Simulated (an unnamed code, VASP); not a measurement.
**WO3 in two plane-wave programs**

Aim: how closely do two programs agree when they are given the same cell, functional and k mesh? The cell is taken from a series of runs on this material, whose earlier steps may have relaxed, scaled, displaced or heated it; both programs get it as it stands.

Calculated with the unnamed code; plane waves, with VASP 6.6.1 beside it; PBEsol.

### Step 1. The starting structure

It takes space group Pm-3m (No. 221, cubic). Conventional cell: a = 3.800 Å, b = 3.800 Å, c = 3.800 Å, α = 90.00°, β = 90.00°, γ = 90.00°. Nearest to W lie 6 O at 1.90 Å. Nearest to O lie 2 W at 1.90 Å. Farther neighbours and most contacts between anions are not listed.

### Step 2. The unnamed code: relaxation of cell and atoms, PBEsol, pair 1

The unnamed code runs on its default PAW (the set named soft_2) files.

The relaxed volume is the usual yardstick between codes: in a stiff, nearly cubic crystal its relative difference is about their pressure difference at one cell divided by the bulk modulus.

input.yaml

```yaml
crystal:
  lattice:
    - [3.7995629944, 0.0, 0.0]
    - [0.0, 3.7995629944, 0.0]
    - [0.0, 0.0, 3.7995629944]
  atoms:
    - { symbol: W, position: [0.0, 0.0, 0.0] }
    - { symbol: O, position: [0.0, 0.0, 0.5] }
    - { symbol: O, position: [0.0, 0.5, 0.0] }
    - { symbol: O, position: [0.5, 0.0, 0.0] }
kpoints:
  mp_grid: { grid: [10, 10, 10] }
hamiltonian:
  xc: pbesol
scf:
  occupations: { method: fixed }
output:
  forces: true
  stress: true
  eigenvalues: true
relax:
  adjacent_minimum: "off"
  f_tol: 0.001
  max_steps: 60
  cell: { stress_tol: 0.01 }
```

Started as:

```bash
$ dft run input.yaml --threads 2 --pin off --max-ram 5120MiB --backend cpu --events-out ev --progress --plain --runs-dir out
```

Numbers of over 12 decimals in the logs are rounded to 6 here.

Output:

```text
Engine: dft, aarch64-unknown-linux-gnu
Pseudopotentials: kind: paw
Pseudopotential: W, paw, valence charge 14, recommended cutoff 420 eV (normal), W.paw
Pseudopotential: O, paw, valence charge 6, recommended cutoff 420 eV (normal), O.paw
Functional definition: PBEsol
  exchange = pbesol_x
  correlation = pbesol_c
Crystal: 4 atoms, lattice volume = 54.853 Å³
Basis set: ecut = 420 eV, 1045 PW (Γ), exchange–correlation on 54×54×54 points (8 copies of the dense FFT grid, shifted against one another)
Bands: 20, of which v1, the nominal top of the filled ones, is band 16 counted from 1 (15 counted from 0)
Symmetry: 48 space group operations
Space group: Pm-3m (ITA 221), of the structure as read, at distance tolerance 3.8e-5 Å
k-points: 56 of 1000
Non-local potential: W, projectors of the file, l = 0: 3, l = 1: 2, l = 2: 2, l = 3: 1
Non-local potential: O, projectors of the file, l = 0: 2, l = 1: 2, l = 2: 1
PAW form: soft (Blöchl's): semilocal exchange-correlation on the pseudo side does not see the compensation charge
PAW frozen core: W, regenerated for the run's functional, and the local potential with it (the file was generated under x = pbe(κ = 0.804, μ = 0.219515), c = pbe(β = 0.066725))
PAW frozen core: O, regenerated for the run's functional, and the local potential with it (the file was generated under x = pbe(κ = 0.804, μ = 0.219515), c = pbe(β = 0.066725))
PAW one-centre angular grid: W, 590 points (default); XC on 64 Gauss nodes
PAW one-centre angular grid: O, 110 points (default); XC on 64 Gauss nodes
Initial density: superposition of atomic densities (neutral atoms: chi_scale 0, normalization atom), corrected by the library's trained network
Initial wavefunctions: pseudopotential atomic-orbital guess
Functional: x = pbesol(κ = 0.804, μ = 0.123457), c = pbesol(β = 0.046)
SCF iter   1: F=—  HF=-11940.154166 eV  |F-HF|=—  |Δ(HF+E_count)|=         —  Δρ=1.74e-2  dr2=1.44e-1  ethr=1.77e-3  ⟨swp⟩=4.7  Hψ=4898  notcnv=0  defer=92
preconditioner: auto → Resta (q_TF=auto, 2.494 Å⁻¹)  ε∞=5.8  [insulator: Δε(μ)=0.334 eV  Ē_g=11.211 eV  n_scr=18 (ndim 8)  ℏωp=24.6 eV  f_vac=0.201  ε∞_Penn≈5.8]
SCF iter   2: F=—  HF=-11940.127116 eV  |F-HF|=—  |Δ(HF+E_count)|=   2.70e-2  Δρ=6.21e-3  dr2=1.93e-2  ethr=4.50e-4  ⟨swp⟩=2.4  Hψ=2170  notcnv=0  defer=90
SCF iter   3: F=—  HF=-11940.123285 eV  |F-HF|=—  |Δ(HF+E_count)|=   3.83e-3  Δρ=1.63e-3  dr2=7.07e-4  ethr=6.04e-5  ⟨swp⟩=2.0  Hψ=1747  notcnv=0  defer=101
SCF iter   4: F=—  HF=-11940.123244 eV  |F-HF|=—  |Δ(HF+E_count)|=   4.07e-5  Δρ=1.95e-4  dr2=2.19e-5  ethr=2.21e-6  ⟨swp⟩=2.0  Hψ=2139  notcnv=0  defer=101
SCF iter   5: F=—  HF=-11940.122776 eV  |F-HF|=—  |Δ(HF+E_count)|=   4.68e-4  Δρ=6.56e-5  dr2=4.49e-6  ethr=6.85e-8  ⟨swp⟩=2.9  Hψ=2186  notcnv=0  defer=23
SCF iter   6: F=—  HF=-11940.122778 eV  |F-HF|=—  |Δ(HF+E_count)|=   2.11e-6  Δρ=2.48e-5  dr2=7.28e-7  ethr=1.40e-8  ⟨swp⟩=2.8  Hψ=2097  notcnv=0  defer=23
SCF iter   7: F=-11940.122780 eV  HF=-11940.122780 eV  |F-HF|=4.58e-8  |Δ(HF+E_count)|=   1.54e-6  Δρ=4.97e-6  dr2=1.19e-8  ethr=3.13e-10  ⟨swp⟩=6.3  Hψ=5697  notcnv=0
SCF 1 converged in 7 iterations: F = -11940.122780 eV  dr2 = 1.19e-8
  greatest PAW one-centre occupation: 1.000 electrons in one spin orbital (limit 2), on the W atom at site 0 (counted from 0), in its partial waves of l = 0
relax step   1: F+E_penalty+E_count = -11940.12277972 eV  Δ(F+E_penalty+E_count) = +0.000e0 eV  max|allowed force component| = 5.185e-30 eV/Å  Δτ_max = 0.0000 Å  P = -0.042 GPa  Ω = 54.853 Å³  (7 SCF iters, dr2 threshold 1.00e-7 eV, accepted)
[...]
relax step   2: F+E_penalty+E_count = -11940.12282302 eV  Δ(F+E_penalty+E_count) = -4.330e-5 eV  max|allowed force component| = 2.695e-30 eV/Å  Δτ_max = 0.0000 Å  P = +0.004 GPa  Ω = 54.843 Å³  energy of the carried Pulay correction = +4.217e-5 eV  (4 SCF iters, dr2 threshold 4.32e-9 eV, accepted)
[...]
relax step   3: F+E_penalty+E_count = -11940.12282302 eV  Δ(F+E_penalty+E_count) = -8.858e-10 eV  max|allowed force component| = 2.580e-30 eV/Å  Δτ_max = 0.0000 Å  P = +0.003 GPa  Ω = 54.843 Å³  stress off target by 2.85e-3 GPa  SCF on the basis re-selected at this cell (its energy is not comparable with the rows above)  (9 SCF iters)
basis re-selected at this cell: Δ(F+E_penalty+E_count) = -8.858e-10 eV, ΔP = -0.001 GPa vs the last step (what re-selecting the basis moved, of the pressure what is left beyond the Pulay correction that the steps carried, after the strain that the cell walked since its last selection, with what the two solves' SCF thresholds leave and, on support functions, any second-order correction that the steps lacked; it is no  [...]
SCF converged after 9 iterations
Free energy (F): -11940.122823 eV
Harris-Foulkes:  -11940.122823 eV  (|F-HF|=3.64e-12)
Internal energy: -11940.122823 eV  (E = F + TS)
E sigma→0 (E₀):  -11940.122823 eV
Fermi energy:    6.037779 eV
--- Per-component energies (eV) ---
  E_band       = -351.119033
  E_kinetic    = 968.858338
  E_local      = -2716.446497  (includes V_loc(G=0)·N_el)
  E_nonlocal   = 144.475585
  E_hartree    = 999.332089
  E_xc         = -480.188794
  E_vxc        = -514.148176  (∫ρ·V_xc dr)
  E_paw        = -8891.896803  (= ΣΔE_a)
  E_vpaw       = -232.529865  (= ΣTr[D̂ρ^β])
  E_aug_tail   = 0.007407  (compensation charges beyond the density's cutoff)
  E_ewald      = -1964.591803
  E_core_change = 0.327656  (= ΣΔE_core)
  E_smearing   = -0.000000  (= −TS)
  E_closure    = 0.000000  (closes the sum)
  Σ components = -11940.122823   (vs F -11940.122823, Δ=0.00e0)
--- Forces (eV/Å), atoms counted from 1 ---
  atom   1  W      0.00000000    -0.00000000     0.00000000
  atom   2  O      0.00000000     0.00000000    -0.00000000
  atom   3  O      0.00000000    -0.00000000     0.00000000
  atom   4  O     -0.00000000     0.00000000    -0.00000000
  max |Σ_I F_I| component: 1.91e-30 eV/Å
--- Stress (GPa, compression-positive) ---
        0.002854       0.000000       0.000000
        0.000000       0.002854      -0.000000
       -0.000000       0.000000       0.002854
  P = ⅓ Tr σ = 0.0029 GPa (0.029 kbar)
--- Band table (eV; the first three rows and the last of 56) ---
  k-point 0: bands = [... 12 lower, 4.8484, 4.9986, 4.9986, 4.9986, 6.6195, 6.6195, 6.6195, 11.7291]
  k-point 1: bands = [... 12 lower, 4.6457, 4.8174, 4.9563, 4.9563, 6.6249, 7.1537, 7.1537, 11.7303]
  k-point 2: bands = [... 12 lower, 4.1267, 4.7395, 4.9552, 4.9552, 6.6388, 8.1439, 8.1439, 11.7336]
  k-point 55: bands = [... 12 lower, 0.5757, 6.0378, 6.0378, 6.0378, 11.5830, 11.5830, 11.5830, 15.1401]
--- Relaxed structure (2 steps of the walk, 2 accepted, 1 SCFs on fresh bases) ---
  F+E_penalty+E_count = -11940.12282302 eV   max|allowed force component| = 2.580e-30 eV/Å   (the final SCF, on the basis selected at the relaxed cell)
  cell:  # Å, volume = 54.8434 Å³
    - [3.799339, 0, 0.0]
    - [0, 3.799339, 0.0]
    - [0.0, 0.0, 3.799339]
  atoms:
    - { symbol: W, position: [0, 0, 0] }
    - { symbol: O, position: [0, 0, 0.5] }
    - { symbol: O, position: [0, 0.5, 0] }
    - { symbol: O, position: [0.5, 0, 0] }
```

The job ended after 7.2 s (2 threads of Arm Neoverse V1, shared host).

The column dr2 measures how far the density is from self-consistency, as an energy; F and HF (Harris–Foulkes) agree once it is small.

### Step 3. VASP: relaxation of cell and atoms, PBEsol, pair 1

The same cell, functional and mesh now go to VASP, with its own data sets.

Lines of VASP's logs that name or quote its potential files are left out.

INCAR

```
SYSTEM = WO3
PREC = Accurate
ENCUT = 600
EDIFF = 1E-07
NELM = 120
ISMEAR = 0
SIGMA = 0.01
LREAL = .FALSE.
ALGO = Normal
GGA = PS
NBANDS = 18
LASPH = .TRUE.
LORBIT = 11
LWAVE = .FALSE.
LCHARG = .FALSE.
ISIF = 3
IBRION = 2
NSW = 80
EDIFFG = -0.005
GGA_COMPAT = .FALSE.
NELMIN = 4
EFERMI = MIDGAP
KPAR = 2
```

POSCAR

```
WO3
1.0
    3.7995630000      0.0000000000      0.0000000000
    0.0000000000      3.7995630000      0.0000000000
    0.0000000000      0.0000000000      3.7995630000
W O
1 3
Direct
    0.0000000000      0.0000000000      0.0000000000
    0.0000000000      0.0000000000      0.4999998684
    0.0000000000      0.4999998684      0.0000000000
    0.4999998684      0.0000000000      0.0000000000
```

KPOINTS

```
Automatic mesh
0
Gamma
10 10 10
0 0 0
```

PAW data sets: W and O (PBE family, release 64).

Started as:

```bash
$ mpirun -np 2 vasp_std
```

Output:

```text
[banner, memory and clock lines left out]
running    2 mpi-ranks, on    1 nodes
 distrk:  each k-point on    1 cores,    2 groups
 distr:  one band on    1 cores,    1 groups

 POSCAR found type information on POSCAR W O
 POSCAR found :  2 types and       4 ions
|                                                                             |
|               ----> ADVICE to this user running VASP <----                  |
|                                                                             |
|     You enforced a specific xc type in the INCAR file but a different       |
|     [... a line on the potential file left out ...]
|     I HOPE YOU KNOW WHAT YOU ARE DOING!                                     |
|                                                                             |

 LDA part: xc-table for (Slater+PW92), standard interpolation
 POSCAR, INCAR and KPOINTS ok, starting setup
 FFT: planning ... GRIDC
 FFT: planning ... GRID_SOFT
 FFT: planning ... GRID
 WAVECAR not read
 entering main loop
       N       E                     dE             d eps       ncg     rms          rms(c)
DAV:   1     0.154715588862E+03    0.15472E+03   -0.13987E+04  2040   0.138E+03
DAV:   2    -0.366698945651E+02   -0.19139E+03   -0.18585E+03  2638   0.338E+02
DAV:   3    -0.466993797825E+02   -0.10029E+02   -0.99810E+01  2364   0.768E+01
DAV:   4    -0.467890408425E+02   -0.89661E-01   -0.89590E-01  2474   0.810E+00
DAV:   5    -0.467896950024E+02   -0.65416E-03   -0.65409E-03  2344   0.670E-01    0.537E+01
DAV:   6    -0.384170236871E+02    0.83727E+01   -0.40014E+01  2534   0.426E+01    0.138E+01
DAV:   7    -0.380786759894E+02    0.33835E+00   -0.44073E+00  2358   0.162E+01    0.159E+01
DAV:   8    -0.380270301980E+02    0.51646E-01   -0.14139E+00  2646   0.838E+00    0.799E+00
DAV:   9    -0.378813933865E+02    0.14564E+00   -0.27573E-01  2626   0.384E+00    0.180E+00
DAV:  10    -0.378745560803E+02    0.68373E-02   -0.13385E-02  2212   0.834E-01    0.463E-01
DAV:  11    -0.378725253031E+02    0.20308E-02   -0.45739E-03  2688   0.460E-01    0.890E-02
DAV:  12    -0.378725327706E+02   -0.74675E-05   -0.61670E-04  2302   0.182E-01    0.818E-02
DAV:  13    -0.378725476757E+02   -0.14905E-04   -0.18587E-05  2304   0.422E-02    0.328E-02
DAV:  14    -0.378725607252E+02   -0.13049E-04   -0.13059E-05  2088   0.229E-02    0.205E-02
DAV:  15    -0.378725610828E+02   -0.35761E-06   -0.28556E-07  2436   0.484E-03    0.458E-03
DAV:  16    -0.378725610974E+02   -0.14562E-07   -0.10573E-07  1336   0.297E-03
   1 F= -.37872561E+02 E0= -.37872561E+02  d E =-.378726E+02
 curvature:   0.00 expect dE= 0.000E+00 dE for cont linesearch  0.000E+00
 trial: gam= 0.00000 g(F)=  0.000E+00 g(S)=  0.121E-01 ort = 0.000E+00 (trialstep = 0.100E+01)
 search vector abs. value=  0.121E-01
 bond charge predicted
       N       E                     dE             d eps       ncg     rms          rms(c)
DAV:   1    -0.379200886208E+02   -0.47528E-01   -0.12829E+00  2126   0.976E+00    0.213E+00
DAV:   2    -0.378783360020E+02    0.41753E-01   -0.27227E-01  2128   0.400E+00    0.257E+00
DAV:   3    -0.378682029190E+02    0.10133E-01   -0.22202E-02  2782   0.120E+00    0.113E+00
DAV:   4    -0.378658501495E+02    0.23528E-02   -0.64871E-03  2260   0.554E-01    0.142E-01
DAV:   5    -0.378658557995E+02   -0.56500E-05   -0.22848E-04  2422   0.120E-01    0.337E-02
DAV:   6    -0.378658488126E+02    0.69869E-05   -0.44532E-05  2162   0.502E-02    0.884E-03
DAV:   7    -0.378658481087E+02    0.70387E-06   -0.17657E-06  2266   0.123E-02    0.140E-02
DAV:   8    -0.378658479787E+02    0.12997E-06   -0.34705E-07  2052   0.392E-03    0.655E-04
DAV:   9    -0.378658480900E+02   -0.11124E-06   -0.10942E-08  1372   0.860E-04    0.657E-04
DAV:  10    -0.378658481438E+02   -0.53870E-07   -0.60850E-09  1226   0.747E-04
   2 F= -.37865848E+02 E0= -.37865848E+02  d E =0.671295E-02
 trial-energy change:    0.006713  1 .order    0.006538   -0.012083    0.025159
 step:   0.3183(harm=  0.3244)  dis= 0.00000  next Energy=   -37.874479 (dE=-0.192E-02)
 bond charge predicted
       N       E                     dE             d eps       ncg     rms          rms(c)
DAV:   1    -0.378995644126E+02   -0.33716E-01   -0.60070E-01  2102   0.673E+00    0.144E+00
DAV:   2    -0.378798934357E+02    0.19671E-01   -0.12206E-01  2164   0.270E+00    0.174E+00
DAV:   3    -0.378755499256E+02    0.43435E-02   -0.88194E-03  2752   0.779E-01    0.774E-01
DAV:   4    -0.378744598149E+02    0.10901E-02   -0.28388E-03  2236   0.375E-01    0.877E-02
DAV:   5    -0.378744646132E+02   -0.47983E-05   -0.12376E-04  2480   0.849E-02    0.516E-02
DAV:   6    -0.378744658457E+02   -0.12325E-05   -0.33492E-05  2110   0.470E-02    0.126E-02
DAV:   7    -0.378744647679E+02    0.10778E-05   -0.11185E-06  2180   0.112E-02    0.818E-03
DAV:   8    -0.378744653231E+02   -0.55518E-06   -0.25802E-07  1986   0.347E-03    0.195E-03
DAV:   9    -0.378744652936E+02    0.29539E-07   -0.69500E-09  1340   0.683E-04
   3 F= -.37874465E+02 E0= -.37874465E+02  d E =-.190420E-02
 curvature:  -0.16 expect dE=-0.142E-09 dE for cont linesearch -0.142E-09
 trial: gam= 0.00000 g(F)=  0.675E-49 g(S)=  0.876E-09 ort =-0.325E-05 (trialstep = 0.864E+00)
 search vector abs. value=  0.976E-09
 reached required accuracy - stopping structural energy minimisation
```

From OUTCAR (step 3):

```text
ion  position               nearest neighbor table
   1  0.000  0.000  0.000-   2 1.90   3 1.90   4 1.90   2 1.90   3 1.90   4 1.90
   2  0.000  0.000  0.500-   1 1.90   1 1.90
   3  0.000  0.500  0.000-   1 1.90   1 1.90
   4  0.500  0.000  0.000-   1 1.90   1 1.90

  LATTYP: Found a simple cubic cell.
 ALAT       =     3.7995630000

 Subroutine GETGRP returns: Found 48 space group operations
 (whereof 48 operations were pure point group operations)

The static configuration has the point symmetry O_h .

 Found     56 irreducible k-points:

   k-points           NKPTS =     56   k-points in BZ     NKDIM =     56   number of bands    NBANDS=     18

   dimension x,y,z NGX =    30 NGY =   30 NGZ =   30
   dimension x,y,z NGXF=    60 NGYF=   60 NGZF=   60

   ENCUT  =  600.0 eV  44.10 Ry    6.64 a.u.   7.59  7.59  7.59*2*pi/ulx,y,z

   NELECT =      24.0000    total number of electrons

 k-points in reciprocal lattice and weights: Automatic mesh
   0.00000000  0.00000000  0.00000000       0.001
   0.10000000  0.00000000  0.00000000       0.006
   0.20000000  0.00000000  0.00000000       0.006
   0.30000000  0.00000000  0.00000000       0.006
   0.40000000  0.00000000  0.00000000       0.006
   0.50000000  0.00000000  0.00000000       0.003
   0.10000000  0.10000000  0.00000000       0.012
   0.20000000  0.10000000  0.00000000       0.024
   0.30000000  0.10000000  0.00000000       0.024
[...]
0.50000000  0.50000000  0.40000000       0.006
   0.50000000  0.50000000  0.50000000       0.001

 average (electrostatic) potential at core
       1 -45.9329       2 -73.7524       3 -73.7524       4 -73.7524

 E-fermi :   0.6897

 k-point     1 :       0.0000    0.0000    0.0000
  band No.  band energies     occupation
    ...
      8      -0.7054      2.00000
      9      -0.7054      2.00000
     10      -0.5465      2.00000
     11      -0.5465      2.00000
     12      -0.5465      2.00000
     13       0.9151      0.00000
     14       0.9151      0.00000
     15       0.9151      0.00000
     16       5.9110      0.00000
     17       5.9110      0.00000
    ...

 k-point     2 :       0.1000    0.0000    0.0000
  band No.  band energies     occupation
    ...
      8      -1.0737      2.00000
      9      -0.8982      2.00000
     10      -0.7348      2.00000
     11      -0.5928      2.00000
     12      -0.5928      2.00000
     13       0.9203      0.00000
     14       1.4689      0.00000
     15       1.4689      0.00000
     16       5.9123      0.00000
     17       6.4550      0.00000
    ...

 k-point     3 :       0.2000    0.0000    0.0000
  band No.  band energies     occupation
    ...
      8      -1.6674      2.00000
      9      -1.4167      2.00000
     10      -0.8108      2.00000
     11      -0.5939      2.00000
     12      -0.5939      2.00000
     13       0.9339      0.00000
     14       2.4627      0.00000
     15       2.4627      0.00000
     16       5.9155      0.00000
     17       7.3809      0.00000
    ...

  Total       -0.0001556     -0.0001556     -0.0001556     -0.0000000     -0.0000000      0.0000000
  in kB       -0.0045154     -0.0045154     -0.0045154     -0.0000000     -0.0000000      0.0000000
  external PRESSURE =      -0.0045154 kB  Pullay stress =       0.0000000 kB

  energy-cutoff  :      600.00
  volume of cell :       55.22
      direct lattice vectors                 reciprocal lattice vectors
     3.807992816 -0.000000000  0.000000000     0.262605537  0.000000000 -0.000000000
    -0.000000000  3.807992816  0.000000000     0.000000000  0.262605537 -0.000000000
     0.000000000  0.000000000  3.807992816    -0.000000000 -0.000000000  0.262605537

 POSITION                                       TOTAL-FORCE (eV/Angst)
 -----------------------------------------------------------------------------------
      0.00000      0.00000      0.00000         0.000000      0.000000      0.000000
      0.00000      0.00000      1.90400         0.000000      0.000000      0.000000
     -0.00000      1.90400      0.00000        -0.000000      0.000000      0.000000
      1.90400     -0.00000      0.00000         0.000000      0.000000      0.000000
 -----------------------------------------------------------------------------------
    total drift:                                0.000504      0.000504      0.000504

  FREE ENERGIE OF THE ION-ELECTRON SYSTEM (eV)
  ---------------------------------------------------
  free  energy   TOTEN  =       -37.8744652936 eV

  energy  without entropy=      -37.8744652936  energy(sigma->0) =      -37.87446529

 reached required accuracy - stopping structural energy minimisation

 total charge
# of ion       s       p       d       tot
------------------------------------------
    1        0.708   1.154   4.098   5.960
    2        1.563   3.486   0.000   5.049
    3        1.563   3.486   0.000   5.049
    4        1.563   3.486   0.000   5.049
--------------------------------------------------
tot          5.396  11.613   4.098  21.106

[... 3 further parts left out ...]
```

CONTCAR:

```
WO3
   1.00000000000000
     3.8079928158249237   -0.0000000000000000    0.0000000000000000
    -0.0000000000000000    3.8079928158249237    0.0000000000000000
     0.0000000000000000    0.0000000000000000    3.8079928158249237
  W               O
     1     3
Direct
     0.0000000000000000    0.0000000000000000    0.0000000000000000
     0.0000000000000000    0.0000000000000000    0.4999998684000033
     0.0000000000000000    0.4999998684000033    0.0000000000000000
     0.4999998684000033    0.0000000000000000    0.0000000000000000
```

### Step 4. Side by side

Known differences besides the potentials themselves: fixed occupations in the unnamed code, narrow Gaussian smearing in VASP; the data sets hold 32 valence electrons in the unnamed code (on its default PAW (the set named soft_2) files) and 24 in VASP; the cutoff is 420 eV in the unnamed code and 600 eV in VASP; the unnamed code makes its cores anew for this functional, VASP keeps those of its PBE data sets; the unnamed code adds a Pulay correction to the stress that steers its cell, VASP none. Total energies have different zeros and are not compared.

Both answers:

```tsv
quantity	unnamed code	VASP	difference
volume (Å³)	54.84	55.22	-0.68 %
edge a after relaxation, in the typed setting (Å)	3.799	3.808	-0.23 %
```

[end of part 1 of 2]

[Lines on the potential files, build, host, timing and source positions are cut from VASP's logs without a mark.]

[Logs are printed without paths, hosts, clocks, repeated set-up lines and the standing remarks that a program may print on its own settings, such as how far it seeks lower states.]

[Hosts, paths, dates, database ids (printed as entryN), source tags and the programs' standing remarks are cut or masked in the printed files.]

[VASP runs that did not converge can be left out without a line of their own.]
